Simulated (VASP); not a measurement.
# Cu3Rh4O8 (a cell with a defect) in VASP: further runs, part 2 of 2

VASP 6.6.1.

**3. Single point, PBE+D3(BJ)**

The input, INCAR:

```
SYSTEM = Cu3Rh4O8
PREC = Accurate
ENCUT = 520
EDIFF = 1E-6
ISMEAR = -1
SIGMA = 0.05
LREAL = Auto
LASPH = .True.
NELM = 100
ALGO = Fast
ISIF = 2
LWAVE = .False.
LCHARG = .False.
GGA = PE
IVDW = 12
NBANDS = 84
NELECT = 142.0
```

The input, KPOINTS:

```
regular mesh
0
Gamma
  2 2 2
  0 0 0
```

The input, POSCAR:

```
Cu3Rh4O8
1.0
   -3.1057500000     -1.7931060000      5.7788830000
    3.1057500000     -1.7931060000      5.7788830000
    0.0000000000      3.5862110000      5.7788830000
Rh O Cu
4 8 3
Direct
    0.5092090383      0.5039929069      0.4938020900
   -0.0012093272      0.0048439611      0.4867023395
   -0.0071139071      0.4919603906      0.0033966597
    0.4981976931      0.0076237577      0.0027024283
    0.1195155962      0.0969767570      0.1046769801
    0.8998917252      0.8951585690      0.8804321477
    0.6036088737      0.6075370714      0.1086419793
    0.3950936850      0.3972509739      0.9007160934
    0.6044351827      0.1107058097      0.6131606881
    0.3883620983      0.8893682965      0.3916406584
    0.1141161524      0.6084894922      0.5962305388
    0.9123620294      0.3846312075      0.3871903675
    0.4651534486      0.5216937367      0.0168761986
    0.5161168802      0.0100233440      0.4864256991
    0.0107916876      0.4571251014      0.5227590908
```

Potentials or basis: VASP PAW PBE potentials, release 64 (Rh_pv, O, Cu).

On the command line:

```bash
$ cat potpaw_PBE.64/Rh_pv/POTCAR potpaw_PBE.64/O/POTCAR potpaw_PBE.64/Cu/POTCAR > POTCAR
$ mpirun -np 1 vasp_std > vasp.out
```

OUTCAR:

```text
SYSTEM = Cu3Rh4O8
   PREC = Accurate
   ENCUT = 520
   EDIFF = 1E-6
   ISMEAR = -1
   LREAL = Auto
   LASPH = .True.
   NELM = 100
   ISIF = 2
   GGA = PE
   IVDW = 12
   NELECT = 142.0
 IVDW          = 12

 ion  position               nearest neighbor table
   1  0.509  0.504  0.494-  10 2.01   7 2.05   9 2.07  11 2.09  12 2.12   8 2.14   3 3.03   2 3.07
                             4 3.09   4 3.12   2 3.14   3 3.19
   2  0.999  0.005  0.487-   5 2.01  12 2.03  10 2.06   9 2.06  11 2.08   6 2.08   3 3.01   4 3.06
                             1 3.07   1 3.14   4 3.16   3 3.20
   3  0.993  0.492  0.003-   7 2.04  12 2.06   5 2.07  11 2.13   6 2.13   8 2.15   2 3.01   1 3.03
                             4 3.08   4 3.14   1 3.19   2 3.20
   4  0.498  0.008  0.003-   5 2.02  10 2.03   9 2.06   8 2.06   6 2.10   7 2.12   2 3.06   3 3.08
                             1 3.09   1 3.12   3 3.14   2 3.16
   5  0.120  0.097  0.105-   2 2.01   4 2.02   3 2.07
   6  0.900  0.895  0.880-   2 2.08   4 2.10   3 2.13
   7  0.604  0.608  0.109-  13 1.84   3 2.04   1 2.05   4 2.12
   8  0.395  0.397  0.901-  13 1.80   4 2.06   1 2.14   3 2.15
   9  0.604  0.111  0.613-  14 1.83   4 2.06   2 2.06   1 2.07
  10  0.388  0.889  0.392-  14 1.99   1 2.01   4 2.03   2 2.06
  11  0.114  0.608  0.596-  15 1.91   2 2.08   1 2.09   3 2.13
  12  0.912  0.385  0.387-  15 1.78   2 2.03   3 2.06   1 2.12
  13  0.465  0.522  0.017-   8 1.80   7 1.84
  14  0.516  0.010  0.486-   9 1.83  10 1.99
  15  0.011  0.457  0.523-  12 1.78  11 1.91

  LATTYP: Found a trigonal (rhomboedric) cell.
 ALAT       =     6.8012058429
 COS(alpha) =     0.5829470638

  Lattice vectors:

 A1 = (  -3.1057500000,  -1.7931060000,   5.7788830000)
 A2 = (   3.1057500000,  -1.7931060000,   5.7788830000)
 A3 = (   0.0000000000,   3.5862110000,   5.7788830000)

Analysis of symmetry for initial positions (statically):
[... 169 lines left out ...]
 maximum number of plane-waves:      5242
 NGX is ok and might be reduce to    54
   NGX = 25   NGY = 25   NGZ = 25

 number of electron     142.0000000 magnetization

 Free energy of the ion-electron system (eV)
  ---------------------------------------------------
  ext. energy  EPLUGINS =         0.00000000
  ---------------------------------------------------
  free energy    TOTEN  =       -83.76165331 eV

  energy without entropy =      -83.76078245  energy(sigma->0) =      -83.76121788

 E-fermi :   5.5865     XC(G=0): -11.0107

 val. band max:        5.2878631740   @ k =   0.5000   0.0000   0.5000
 cond. band min:       5.8714235223   @ k =   0.5000  -0.0000   0.0000
 fundamental gap:      0.5835603483
 Fermi energy:         5.5864716553

 k-point     1 :       0.0000    0.0000    0.0000
  band No.  band energies     occupation
      1     -41.8009      2.00000
      2     -41.7470      2.00000
      3     -41.5945      2.00000
      4     -41.5827      2.00000
      5     -41.5478      2.00000
      6     -41.5310      2.00000
[... 677 lines left out ...]
     82       9.4157      0.00000
     83       9.6033      0.00000
 [bands above 83 left out]

------------------------ aborting loop because EDIFF is reached ----------------------------------------

 Edisp (eV)   -3.50536

 E8    (eV) :    -1.3660

  FORCE on cell =-STRESS in cart. coord.  units (eV):
  Direction    XX          YY          ZZ          XY          YZ          ZX
  --------------------------------------------------------------------------------------
  -------------------------------------------------------------------------------------
  Total       5.98257     6.73027     5.22079    -0.16567     1.10166     0.32361
  in kB      49.63992    55.84385    43.31908    -1.37463     9.14091     2.68516
  external pressure =       49.60 kB  Pullay stress =        0.00 kB

 VOLUME and BASIS-vectors are now :
 -----------------------------------------------------------------------------
  energy-cutoff  :      520.00
  volume of cell :      193.09
      direct lattice vectors                 reciprocal lattice vectors
    -3.105750000 -1.793106000  5.778883000    -0.160991709 -0.092948603  0.057681269
     3.105750000 -1.793106000  5.778883000     0.160991709 -0.092948603  0.057681269
     0.000000000  3.586211000  5.778883000     0.000000000  0.185897206  0.057681285

 POSITION                                       TOTAL-FORCE (eV/Angst)
 -----------------------------------------------------------------------------------
     -0.01620     -0.04590      8.70880         0.309388      1.301339     -0.257223
     -3.08695     -0.05421      8.61248        -1.165701      1.647575      0.761058
     -1.55575     -2.65031      8.60038        -0.283518     -2.375893      1.109068
     -1.52360     -0.89730      2.93870        -1.149509     -0.375724     -0.457056
     -0.07000     -0.01280      1.85600         0.711964     -0.279861     -0.135548
     -0.01470     -0.06130     15.46130         0.009064      0.432150     -0.532385
      0.01220     -1.78210      7.62690         0.427915     -0.061298      0.315679
      0.00670      1.80940      9.78400         0.494151     -0.170527     -1.357418
     -1.53340      0.91660      7.67610         0.043220     -0.593347      0.171514
      1.55600     -0.88660      9.64710         0.139037     -0.508597      1.575555
      1.53540      0.84250      7.62140        -0.224990      0.775189     -0.421188
     -1.63900     -0.93710      9.73270         0.712610      0.477199     -1.346883
      0.17560     -1.70900      5.80040        -0.432761     -0.045032      0.279539
     -1.57180      0.80100      5.85150         0.275309      0.403176     -1.334833
      1.38620      1.03570      5.72500         0.133821     -0.626348      1.630120
 -----------------------------------------------------------------------------------
    total drift:                               -0.004463     -0.003473     -0.004455

  FREE ENERGIE OF THE ION-ELECTRON SYSTEM (eV)
  ---------------------------------------------------
  free  energy   TOTEN  =       -87.2670158674 eV

  energy  without entropy=      -87.2661450091  energy(sigma->0) =      -87.26658044
```

OSZICAR:

```text
N       E                     dE             d eps       ncg     rms          rms(c)
DAV:   1     0.221538285891E+04    0.22154E+04   -0.72866E+04  1424   0.218E+03
DAV:   2     0.270994068317E+03   -0.19444E+04   -0.18459E+04  1436   0.646E+02
[... 11 lines left out ...]
RMM:  14    -0.837616315227E+02   -0.16589E-03   -0.30540E-03  2025   0.213E-01    0.851E-02
RMM:  15    -0.837616298863E+02    0.16364E-05   -0.88907E-04  2008   0.967E-02    0.298E-02
RMM:  16    -0.837616443612E+02   -0.14475E-04   -0.18440E-04  2001   0.482E-02    0.195E-02
RMM:  17    -0.837616521267E+02   -0.77656E-05   -0.57361E-05  1992   0.298E-02    0.882E-03
RMM:  18    -0.837616536576E+02   -0.15309E-05   -0.13320E-05  1573   0.157E-02    0.693E-03
RMM:  19    -0.837616533095E+02    0.34815E-06   -0.47497E-06  1208   0.933E-03
   1 F= -.87267016E+02 E0= -.87266580E+02  d E =-.870858E-03
```

stdout:

```text
POSCAR found type information on POSCAR RhO Cu
 POSCAR found :  3 types and      15 ions
 scaLAPACK will be used
 LDA part: xc-table for (Slater+PW92), standard interpolation
 POSCAR, INCAR and KPOINTS ok, starting setup
 FFT: planning ... GRIDC
 FFT: planning ... GRID_SOFT
 FFT: planning ... GRID
 WAVECAR not read
 entering main loop
 the old and the new charge density differ
 old charge density:   141.00000 new  142.00000
    0.486E+01
```

It took 6.4 min on 1 thread of Intel Xeon Platinum 8559C (Emerald Rapids), shared host; peak memory 0.43 GiB.

Results:

| Property | Result |
| --- | --- |
| Free energy | -87.2670 eV |
| Largest force | 2.637 eV/Å |
| Band gap on the k mesh | 0.58 eV, indirect (least direct gap 0.71 eV) |
| Dispersion energy per atom | -0.234 eV |

Forces on the atoms (eV/Å):
```
Rh   0.309  1.301 -0.257
Rh  -1.166  1.648  0.761
Rh  -0.284 -2.376  1.109
Rh  -1.150 -0.376 -0.457
O    0.712 -0.280 -0.136
O    0.009  0.432 -0.532
O    0.428 -0.061  0.316
O    0.494 -0.171 -1.357
O    0.043 -0.593  0.172
O    0.139 -0.509  1.576
O   -0.225  0.775 -0.421
O    0.713  0.477 -1.347
Cu  -0.433 -0.045  0.280
Cu   0.275  0.403 -1.335
Cu   0.134 -0.626  1.630
```

Caveat: the k mesh is coarse (spacing up to 0.61 Å⁻¹), so the values aren't converged; the cell carries a net charge on a neutralising background, which shifts energy and pressure; the cell is charged against a uniform background, so pressure and absolute levels hang on convention. As with any semilocal functional, this PBE gap is likely too small.

**4. Single point, PBE+D3(BJ)**

The input, INCAR:

```
SYSTEM = Cu3Rh4O8
ALGO = Fast ; EDIFF = 1E-6
ENCUT = 520 ; GGA = PE
ISIF = 2 ; ISMEAR = -1
IVDW = 12 ; LASPH = .TRUE.
LCHARG = .FALSE. ; LREAL = Auto
LWAVE = .FALSE. ; NBANDS = 84
NELECT = 142.0 ; NELM = 100
PREC = Accurate ; SIGMA = 0.05
```

The input, KPOINTS:

```
k-points
0
G
  2 2 2
  0 0 0
```

The input, POSCAR:

```
Cu3Rh4O8
1.0
   -3.1057500000     -1.7931060000      5.7788830000
    3.1057500000     -1.7931060000      5.7788830000
    0.0000000000      3.5862110000      5.7788830000
Rh O Cu
4 8 3
Direct
    0.4885277559      0.5023730429      0.5000793784
    0.0054066275      0.0002870911      0.4938664906
   -0.0048774049      0.4943256861      0.0098523622
    0.5189496746      0.0078009988     -0.0112877371
    0.1193913520      0.1111163782      0.1006981447
    0.9019290124      0.8839301393      0.8805211852
    0.6020175462      0.6179879237      0.1155813554
    0.3752274606      0.4076189925      0.8860400774
    0.6084248979      0.1039090804      0.5803033705
    0.3904172790      0.8937417578      0.3766463473
    0.1095086342      0.5981506691      0.6380851943
    0.8782131120      0.3945618200      0.4144542436
    0.4586768824      0.5120295348      0.0159721503
    0.4972821200      0.0101856055      0.4804913663
    0.0348093412      0.4672652697      0.5175861089
```

On the command line:

```bash
$ cat potpaw_PBE.64/Rh_pv/POTCAR potpaw_PBE.64/O/POTCAR potpaw_PBE.64/Cu/POTCAR > POTCAR
$ mpirun -np 1 vasp_std > vasp.out
```

Run time: 6.8 min. Hardware: 1 thread of Intel Xeon Platinum 8559C (Emerald Rapids), shared host; peak memory 0.42 GiB.

It converged, with:

```yaml
Free_energy: -86.7279 eV
Largest_force: 3.140 eV/Å
Band_gap_on_the_k_mesh: 0.41 eV, indirect (least direct gap 0.43 eV)
Dispersion_energy_per_atom: -0.234 eV
```

Forces in eV/Å, atoms in the order of the input:
```
Rh  -1.090 -0.237  1.308
Rh   0.489  0.475 -0.633
Rh   0.469  0.311  0.881
Rh   1.141  0.870 -2.187
O   -0.240  0.223  0.032
O    0.183  0.005  0.853
O   -0.173 -0.436 -1.830
O   -1.004  0.196  0.665
O    0.064  0.372  2.469
O   -0.173  0.378  1.911
O    0.701 -1.397 -2.723
O   -0.772 -0.724 -0.084
Cu  -0.175 -0.169  1.378
Cu   0.119  0.070 -1.366
Cu   0.458  0.063 -0.674
```

Levels at points of the mesh, in eV from the valence-band top:
| k point | band 68 | band 69 | band 70 | band 71 | band 72 | band 73 | band 74 | band 75 |
| --- | --- | --- | --- | --- | --- | --- | --- | --- |
| (0.00, 0.00, 0.00) | -1.05 | -0.76 | -0.69 | -0.52 | 0.94 | 1.10 | 1.14 | 1.90 |
| (0.50, 0.00, 0.00) | -0.70 | -0.54 | -0.48 | -0.14 | 0.58 | 0.68 | 1.12 | 1.58 |
| (0.00, 0.50, 0.00) | -0.80 | -0.62 | -0.48 | -0.02 | 0.41 | 0.77 | 1.22 | 1.39 |
| (0.00, 0.00, 0.50) | -0.87 | -0.70 | -0.38 | -0.07 | 0.59 | 0.63 | 1.18 | 1.55 |
| (0.50, 0.50, 0.00) | -0.78 | -0.53 | -0.43 | -0.04 | 0.69 | 1.10 | 1.30 | 1.32 |
| (0.50, 0.00, 0.50) | -0.69 | -0.58 | -0.47 | 0.00 | 0.80 | 0.85 | 1.17 | 1.44 |
| (0.00, 0.50, 0.50) | -0.64 | -0.51 | -0.46 | -0.08 | 0.78 | 1.03 | 1.17 | 1.45 |
| (0.50, 0.50, 0.50) | -1.01 | -0.90 | -0.79 | -0.25 | 1.15 | 1.35 | 1.76 | 1.82 |

Caveat: the k mesh is coarse (spacing up to 0.61 Å⁻¹), so the values aren't converged; the cell carries a net charge on a neutralising background, which shifts energy and pressure; the cell is charged against a uniform background, so pressure and absolute levels hang on convention.
